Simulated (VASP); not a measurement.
# ErSb (Fm-3m) in VASP: a series of runs

The runs below take ErSb through single point, relaxation of cell and atoms, with PBEsol+D3(BJ).

All numbers are computed with VASP 6.6.1; they aren't measurements. Logs are shortened: lines on timing, memory, paths and dates and some standing lists are left out, and cuts for length are marked.

## Step 1: The cell of the first run

Symmetry: Fm-3m, No. 225, cubic system. The conventional cell has a = 6.030 Å, b = 6.030 Å, c = 6.030 Å, α = 90.00°, β = 90.00°, γ = 90.00°. Er (site symmetry m-3m) has 6 Sb at 3.02 Å within 4.0 Å. Within 4.0 Å of Sb (site symmetry m-3m) lie 6 Er at 3.02 Å.

## Step 2: Single point, PBEsol+D3(BJ), collinear spin, ferromagnetic start

INCAR

```
SYSTEM = ErSb
PREC = Accurate
ENCUT = 520
EDIFF = 1E-7
ISMEAR = 0
SIGMA = 0.1
LREAL = .FALSE.
LASPH = .TRUE.
NELM = 150
ALGO = Normal
ISIF = 2
LWAVE = .FALSE.
LCHARG = .TRUE.
ISPIN = 2
MAGMOM = 3 0
LORBIT = 11
LMAXMIX = 6
GGA = PS
IVDW = 12
LELF = .TRUE.
LVHAR = .TRUE.
NBANDS = 24
```

KPOINTS

```
Automatic mesh
0
G
  10 10 10
  0 0 0
```

POSCAR

```
ErSb
1.0
    0.0000000000      3.0151361172      3.0151361172
    3.0151361172      0.0000000000      3.0151361172
    3.0151361172      3.0151361172      0.0000000000
Er Sb
1 1
Direct
    0.0000000000      0.0000000000      0.0000000000
    0.5000000000      0.5000000000      0.5000000000
```

Potentials or basis: VASP PAW PBE potentials, release 64 (Er, Sb).

Run with:

```bash
> cat potpaw_PBE.64/Er/POTCAR potpaw_PBE.64/Sb/POTCAR > POTCAR
> mpirun -np 1 vasp_std > vasp.out
```

OUTCAR:

```text
SYSTEM = ErSb
   PREC = Accurate
   ENCUT = 520
   EDIFF = 1E-7
   ISMEAR = 0
   LREAL = .FALSE.
   LASPH = .TRUE.
   NELM = 150
   ISIF = 2
   ISPIN = 2
   LORBIT = 11
   GGA = PS
   IVDW = 12
 IVDW          = 12

 ion  position               nearest neighbor table
   1  0.000  0.000  0.000-   2 3.02   2 3.02   2 3.02   2 3.02   2 3.02   2 3.02
   2  0.500  0.500  0.500-   1 3.02   1 3.02   1 3.02   1 3.02   1 3.02   1 3.02

  LATTYP: Found a face centered cubic cell.
 ALAT       =     6.0302722344

  Lattice vectors:

 A1 = (   0.0000000000,   3.0151361172,   3.0151361172)
 A2 = (   3.0151361172,   0.0000000000,   3.0151361172)
 A3 = (   3.0151361172,   3.0151361172,   0.0000000000)

Analysis of symmetry for initial positions (statically):
=====================================================================
 Subroutine PRICEL returns:
 Original cell was already a primitive cell.

 Routine SETGRP: Setting up the symmetry group for a
 face centered cubic supercell.

 Subroutine GETGRP returns: Found 48 space group operations
 (whereof 48 operations were pure point group operations)
 out of a pool of 48 trial point group operations.

The static configuration has the point symmetry O_h .

Analysis of symmetry for dynamics (positions and initial velocities):
=====================================================================
 Subroutine PRICEL returns:
 Original cell was already a primitive cell.

 Routine SETGRP: Setting up the symmetry group for a
 face centered cubic supercell.

 Subroutine GETGRP returns: Found 48 space group operations
 (whereof 48 operations were pure point group operations)
 out of a pool of 48 trial point group operations.

The dynamic configuration has the point symmetry O_h .

Analysis of structural, dynamic, and magnetic symmetry:
=====================================================================
 Subroutine PRICEL returns:
 Original cell was already a primitive cell.

 Routine SETGRP: Setting up the symmetry group for a
 face centered cubic supercell.

 Subroutine GETGRP returns: Found 48 space group operations
 (whereof 48 operations were pure point group operations)
 out of a pool of 48 trial point group operations.

The overall configuration has the point symmetry O_h .

 Subroutine INISYM returns: Found 48 space group operations
 (whereof 48 operations are pure point group operations),
 and found     1 'primitive' translations

----------------------------------------------------------------------------------------

                                     Primitive cell

  volume of cell :      54.8215

  direct lattice vectors                    reciprocal lattice vectors
     0.000000000  3.015136117  3.015136117    -0.165829993  0.165829993  0.165829993
     3.015136117  0.000000000  3.015136117     0.165829993 -0.165829993  0.165829993
     3.015136117  3.015136117  0.000000000     0.165829993  0.165829993 -0.165829993

  length of vectors
     4.264046389  4.264046389  4.264046389     0.287225973  0.287225973  0.287225973

  position of ions in fractional coordinates (direct lattice)
     0.000000000  0.000000000  0.000000000
     0.500000000  0.500000000  0.500000000

  ion indices of the primitive-cell ions
   primitive index   ion index
                 1           1
                 2           2

----------------------------------------------------------------------------------------

 KPOINTS: Automatic mesh

Automatic generation of k-mesh.
 Grid dimensions read from file:
 generate k-points for:   10   10   10

 Generating k-lattice:

  Cartesian coordinates                     Fractional coordinates (reciprocal lattice)
    -0.016582999  0.016582999  0.016582999     0.100000000  0.000000000  0.000000000
     0.016582999 -0.016582999  0.016582999     0.000000000  0.100000000  0.000000000
     0.016582999  0.016582999 -0.016582999     0.000000000  0.000000000  0.100000000

  Length of vectors
     0.028722597  0.028722597  0.028722597

  Shift w.r.t. Gamma in fractional coordinates (k-lattice)
     0.000000000  0.000000000  0.000000000

 Subroutine IBZKPT returns following result:
 ===========================================

 Found     47 irreducible k-points:

 Following reciprocal coordinates:
            Coordinates               Weight
  0.000000  0.000000  0.000000      1.000000
  0.100000  0.000000  0.000000      8.000000
  0.200000  0.000000  0.000000      8.000000
  0.300000  0.000000  0.000000      8.000000
  0.400000  0.000000  0.000000      8.000000
  0.500000  0.000000  0.000000      4.000000
[... 16 lines left out ...]
  0.300000  0.300000  0.000000      6.000000
  0.400000  0.300000  0.000000     24.000000
 [... further k-points ...]
   k-points           NKPTS =     47   k-points in BZ     NKDIM =     47   number of bands    NBANDS=     24
   number of dos      NEDOS =    301   number of ions     NIONS =      2
   total plane-waves  NPLWV =  32768
   dimension x,y,z NGX =    32 NGY =   32 NGZ =   32
   dimension x,y,z NGXF=    64 NGYF=   64 NGZF=   64
   ions per type =               1   1
   NGX,Y,Z   is equivalent  to a cutoff of  12.48, 12.48, 12.48 a.u.
   NGXF,Y,Z  is equivalent  to a cutoff of  24.95, 24.95, 24.95 a.u.
 SYSTEM =  ErSb
   PREC   = accura    normal or accurate (medium, high low for compatibility)
   ISTART =      0    job   : 0-new  1-cont  2-samecut
   ICHARG =      2    charge: 1-file 2-atom 10-const
   ISPIN  =      2    spin polarized calculation?
   LNONCOLLINEAR =      F non collinear calculations
   LSORBIT =      F    spin-orbit coupling
   LASPH  =      T    aspherical Exc in radial PAW
   ENCUT  =  520.0 eV  38.22 Ry    6.18 a.u.   7.93  7.93  7.93*2*pi/ulx,y,z
   NELM   =    150;   NELMIN=  2; NELMDL= -5     # of ELM steps
   EDIFF  = 0.1E-06   stopping-criterion for ELM
   LREAL  =      F    real-space projection
   EDIFFG = 0.1E-05   stopping-criterion for IOM
   NSW    =      0    number of steps for IOM
   IBRION =     -1    ionic relax: 0-MD 1-quasi-New 2-CG
   NFREE  =      0    steps in history (QN), initial steepest desc. (CG)
   ISIF   =      2    stress and relaxation
   ISYM   =      2    0-nonsym 1-usesym 2-fastsym
   POTIM  = 0.5000    time-step for ionic-motion
   TEBEG  =    0.0;   TEEND  =   0.0 temperature during run
   PSTRESS=    0.0 pullay stress
   NELECT =      27.0000    total number of electrons
   NUPDOWN=      -1.0000    fix difference up-down
   EMIN   =  10.00;   EMAX   =-10.00  energy-range for DOS
   EFERMI =   0.00;   METHOD = LEGACY
   ISMEAR =     0;   SIGMA  =   0.10  broadening in eV -4-tet -1-fermi 0-gaus
   EFERMI_NEDOS =   21; number of points for ismear=-14 and -15
   IALGO  =     38    algorithm
   IMIX   =      4    mixing-type and parameters
     AMIX     =   0.40;   BMIX     =  1.00
     AMIX_MAG =   1.60;   BMIX_MAG =  1.00
  volume/ion in A,a.u.               =      27.41       184.98
  Fermi-wavevector in a.u.,A,eV,Ry     =   1.292843  2.443119 22.741367  1.671443
  Thomas-Fermi vector in A             =   2.424526
   LORBIT       =     11    0 simple, 1 ext, 2 COOP (PROOUT), +10 PAW based schemes
   GGA     = PS    functional components
   LHFCALC =     F    Hartree Fock is set to
   AEXX    =    0.0000 exact exchange contribution
   IVDW    =    12    specifies the selected vdW correction
   LEPSILON=     F    determine dielectric tensor
   LRPA    =     F    only Hartree local field effects (RPA)
 spin polarized calculation
 Gauss-broadening in eV      SIGMA  =   0.10
  energy-cutoff  :      520.00
  volume of cell :       54.82
 maximum number of plane-waves:      1490
   NGX = 15   NGY = 15   NGZ = 15

 number of electron      27.0000005 magnetization       2.6624698

 Free energy of the ion-electron system (eV)
  ---------------------------------------------------
  ext. energy  EPLUGINS =         0.00000000
  ---------------------------------------------------
  free energy    TOTEN  =       -11.85649448 eV

  energy without entropy =      -11.79316236  energy(sigma->0) =      -11.82482842

 E-fermi :   4.5476     XC(G=0): -10.4381

 val. band max:        4.5475793900   @ k =  -0.4000   0.1000   0.0000
 cond. band min:       4.5508972110   @ k =   0.5000   0.4000   0.1000
 fundamental gap:      0.0033178210
 Fermi energy:         4.5475991071

 spin component 1

 k-point     1 :       0.0000    0.0000    0.0000
  band No.  band energies     occupation
      1     -44.5767      1.00000
      2     -18.5769      1.00000
      3     -18.5769      1.00000
      4     -18.5769      1.00000
      5      -5.2749      1.00000
      6       1.6853      1.00000
[... 16 lines left out ...]
     23      17.4252      0.00000
     24      17.4252      0.00000
[... 598 lines left out ...]
      2     -18.6617      1.00000
      3     -18.6110      1.00000
      4     -18.6078      1.00000
      5      -3.9935      1.00000
      6       1.7135      1.00000
[... 16 lines left out ...]
     23      14.9797      0.00000
     24      16.0425      0.00000

 [... further k-points ...]

 spin component 2

 k-point     1 :       0.0000    0.0000    0.0000
  band No.  band energies     occupation
      1     -43.4496      1.00000
      2     -17.7801      1.00000
      3     -17.7800      1.00000
      4     -17.7800      1.00000
      5      -5.2227      1.00000
      6       4.0389      1.00000
[... 16 lines left out ...]
     23      17.6409      0.00000
     24      17.6409      0.00000
[... 598 lines left out ...]
      2     -17.8759      1.00000
      3     -17.8183      1.00000
      4     -17.8146      1.00000
      5      -3.9464      1.00000
      6       1.9326      1.00000
[... 16 lines left out ...]
     23      15.0900      0.00000
     24      16.2695      0.00000

 [... further k-points ...]

------------------------ aborting loop because EDIFF is reached ----------------------------------------

 Edisp (eV)   -0.93342

 E8    (eV) :    -0.6753

  FORCE on cell =-STRESS in cart. coord.  units (eV):
  Direction    XX          YY          ZZ          XY          YZ          ZX
  --------------------------------------------------------------------------------------
  -------------------------------------------------------------------------------------
  Total       0.04800     0.04800     0.04800     0.00000     0.00000    -0.00000
  in kB       1.40275     1.40275     1.40275     0.00000     0.00000    -0.00000
  external pressure =        1.40 kB  Pullay stress =        0.00 kB

 VOLUME and BASIS-vectors are now :
 -----------------------------------------------------------------------------
  energy-cutoff  :      520.00
  volume of cell :       54.82
      direct lattice vectors                 reciprocal lattice vectors
     0.000000000  3.015136117  3.015136117    -0.165829993  0.165829993  0.165829993
     3.015136117  0.000000000  3.015136117     0.165829993 -0.165829993  0.165829993
     3.015136117  3.015136117  0.000000000     0.165829993  0.165829993 -0.165829993

 POSITION                                       TOTAL-FORCE (eV/Angst)
 -----------------------------------------------------------------------------------
      0.00000      0.00000      0.00000         0.000000     -0.000000      0.000000
      3.01514      3.01514      3.01514        -0.000000      0.000000     -0.000000
 -----------------------------------------------------------------------------------
    total drift:                                0.000000     -0.000000     -0.000000

  FREE ENERGIE OF THE ION-ELECTRON SYSTEM (eV)
  ---------------------------------------------------
  free  energy   TOTEN  =       -12.7899123162 eV

  energy  without entropy=      -12.7265801955  energy(sigma->0) =      -12.75824626

 total charge

# of ion       s       p       d       f       tot
--------------------------------------------------
    1        2.073   5.782   0.468  11.274  19.598
    2        1.130   1.449   0.015   0.000   2.595
--------------------------------------------------
tot          3.203   7.232   0.484  11.274  22.193

 magnetization (x)

# of ion       s       p       d       f       tot
--------------------------------------------------
    1        0.002  -0.017   0.037   2.547   2.569
    2       -0.001   0.011   0.001   0.000   0.011
--------------------------------------------------
tot          0.001  -0.007   0.038   2.547   2.580
```

Run time: 2.7 min. Hardware: 1 thread of Intel Xeon 6975P-C (Granite Rapids), shared host; peak memory 0.29 GiB.

Results:

```
Free energy                                           : -12.7899 eV
Pressure                                              : 0.1 GPa
Net moment                                            : 2.66 μB per cell
Site moments                                          : Er +2.57; Sb +0.01 μB
Valence electrons inside the program's atomic spheres : Er 19.60; Sb 2.60
Dispersion energy per atom                            : -0.467 eV
```

Levels at points of the mesh, in eV from the Fermi level:
Spin up:
```csv
k point,band 11,band 12,band 13,band 14,band 15,band 16,band 17,band 18,band 19,band 20
"(0.00, 0.00, 0.00)",-1.87,-1.87,1.60,1.60,1.60,2.03,2.03,2.03,2.94,2.94
"(0.50, 0.00, 0.00)",-1.91,-1.91,-1.86,-1.23,-1.23,4.17,4.36,4.37,4.37,7.08
"(0.50, 0.50, 0.00)",-1.95,-1.95,-1.91,-0.01,-0.01,0.15,3.27,4.03,5.28,5.28
```
Spin down:
```tsv
k point	band 8	band 9	band 10	band 11	band 12	band 13	band 14	band 15	band 16	band 17
(0.00, 0.00, 0.00)	-0.51	-0.34	-0.34	-0.34	0.21	1.90	1.90	1.90	2.22	2.22
(0.50, 0.00, 0.00)	-1.15	-0.56	-0.56	-0.51	-0.05	-0.01	0.00	0.28	4.34	4.63
(0.50, 0.50, 0.00)	-0.83	-0.56	-0.22	-0.22	-0.02	0.29	0.30	0.47	0.47	3.46
```

Caveat: the magnetic or orbital state may not be the lowest; the PAW data sets were made with another functional, which shifts forces and pressure a little; spin-orbit coupling is left out, which moves the levels of the heavy elements; semilocal functionals describe open f shells poorly, which spoils levels, moments and volumes.

## Step 3: Relaxation of cell and atoms, PBEsol+D3(BJ), collinear spin, ferromagnetic start

This run uses another cell than the first one, of 28.46 Å³/atom.

INCAR

```
SYSTEM = ErSb
  PREC = Accurate
  ENCUT = 600
  EDIFF = 1E-6
  ISMEAR = 0
  SIGMA = 0.1
  LREAL = .FALSE.
  LASPH = .TRUE.
  NELM = 150
  ALGO = Normal
  ISIF = 3
  LWAVE = .FALSE.
  LCHARG = .FALSE.
  ISPIN = 2
  MAGMOM = 3 0
  LORBIT = 11
  LMAXMIX = 6
  GGA = PS
  IVDW = 12
  IBRION = 2
  NSW = 80
  EDIFFG = -0.005
```

KPOINTS

```
regular mesh
0
G
  10 10 10
  0 0 0
```

POSCAR

```
ErSb
1.0
    0.0000000000      3.0530000000      3.0530000000
    3.0530000000      0.0000000000      3.0530000000
    3.0530000000      3.0530000000      0.0000000000
Er Sb
1 1
Direct
    0.0000000000      0.0000000000      0.0000000000
    0.5000000000      0.5000000000      0.5000000000
```

Potentials or basis: VASP PAW PBE potentials, release 64 (Er, Sb).

Run with:

```bash
> cat potpaw_PBE.64/Er/POTCAR potpaw_PBE.64/Sb/POTCAR > POTCAR
> mpirun -np 1 vasp_std > vasp.out
```

It took 13 min on 1 thread of Intel Xeon 6975P-C (Granite Rapids), shared host; peak memory 0.36 GiB.

The run converged. Its results:

| Item | Value |
| --- | --- |
| Free energy | -12.7912 eV |
| Relaxed volume | 27.51 Å³/atom |
| Relaxed cell | a = 4.269 Å, b = 4.269 Å, c = 4.269 Å, α = 60.00°, β = 60.00°, γ = 60.00° |
| Space group after relaxing (to 0.1 Å) | Fm-3m (No. 225) |
| Energy gained by relaxing | 5.9 meV/atom |
| Ionic steps | 9 |
| Pressure after relaxing | 0.0 GPa |
| Net moment | 2.66 μB per cell |
| Site moments | Er +2.57; Sb +0.01 μB |
| Valence electrons inside the program's atomic spheres | Er 19.60; Sb 2.59 |
| Dispersion energy per atom | -0.465 eV |

The path:
| step | energy change (eV) | largest force (eV/Å) | pressure (GPa) | volume (Å³) |
| --- | --- | --- | --- | --- |
| 1 | 0.0000 | 0.0000 | -1.79 | 56.91 |
| 2 | -0.0106 | 0.0000 | 0.61 | 54.33 |
| 3 | -0.0119 | 0.0000 | 0.11 | 54.91 |
| 4 | -0.0119 | 0.0000 | -0.19 | 55.02 |
| 5 | -0.0119 | 0.0000 | 0.07 | 54.95 |
| 6 | -0.0119 | 0.0000 | -0.15 | 55.03 |
| 7 | -0.0119 | 0.0000 | 0.04 | 54.97 |
| 8 | -0.0119 | 0.0000 | 0.15 | 54.99 |
| 9 | -0.0119 | 0.0000 | 0.02 | 55.01 |

Final structure:
```yaml
crystal:
  lattice:
    - [0.00000, 3.01861, 3.01861]
    - [3.01861, 0.00000, 3.01861]
    - [3.01861, 3.01861, 0.00000]
  atoms:
    - { symbol: Er, position: [0.00000, 0.00000, 0.00000] }
    - { symbol: Sb, position: [0.50000, 0.50000, 0.50000] }
```

Levels at points of the mesh, in eV from the Fermi level:
Spin up:
```csv
k point,band 13,band 14,band 15,band 16,band 17,band 18
"(0.00, 0.00, 0.00)",1.59,1.59,1.59,2.03,2.03,2.03
"(0.50, 0.00, 0.00)",-1.86,-1.23,-1.23,4.17,4.36,4.36
"(0.50, 0.50, 0.00)",-1.91,-0.01,-0.01,0.16,3.25,4.02
```
Spin down:
```tsv
k point	band 10	band 11	band 12	band 13	band 14	band 15
(0.00, 0.00, 0.00)	-0.34	-0.34	0.21	1.89	1.89	1.89
(0.50, 0.00, 0.00)	-0.56	-0.51	-0.05	-0.01	-0.01	0.28
(0.50, 0.50, 0.00)	-0.22	-0.22	-0.02	0.30	0.30	0.47
```

Caveat: the magnetic or orbital state may not be the lowest; the PAW data sets were made with another functional, which shifts forces and pressure a little; spin-orbit coupling is left out, which moves the levels of the heavy elements; semilocal functionals describe open f shells poorly, which spoils levels, moments and volumes.
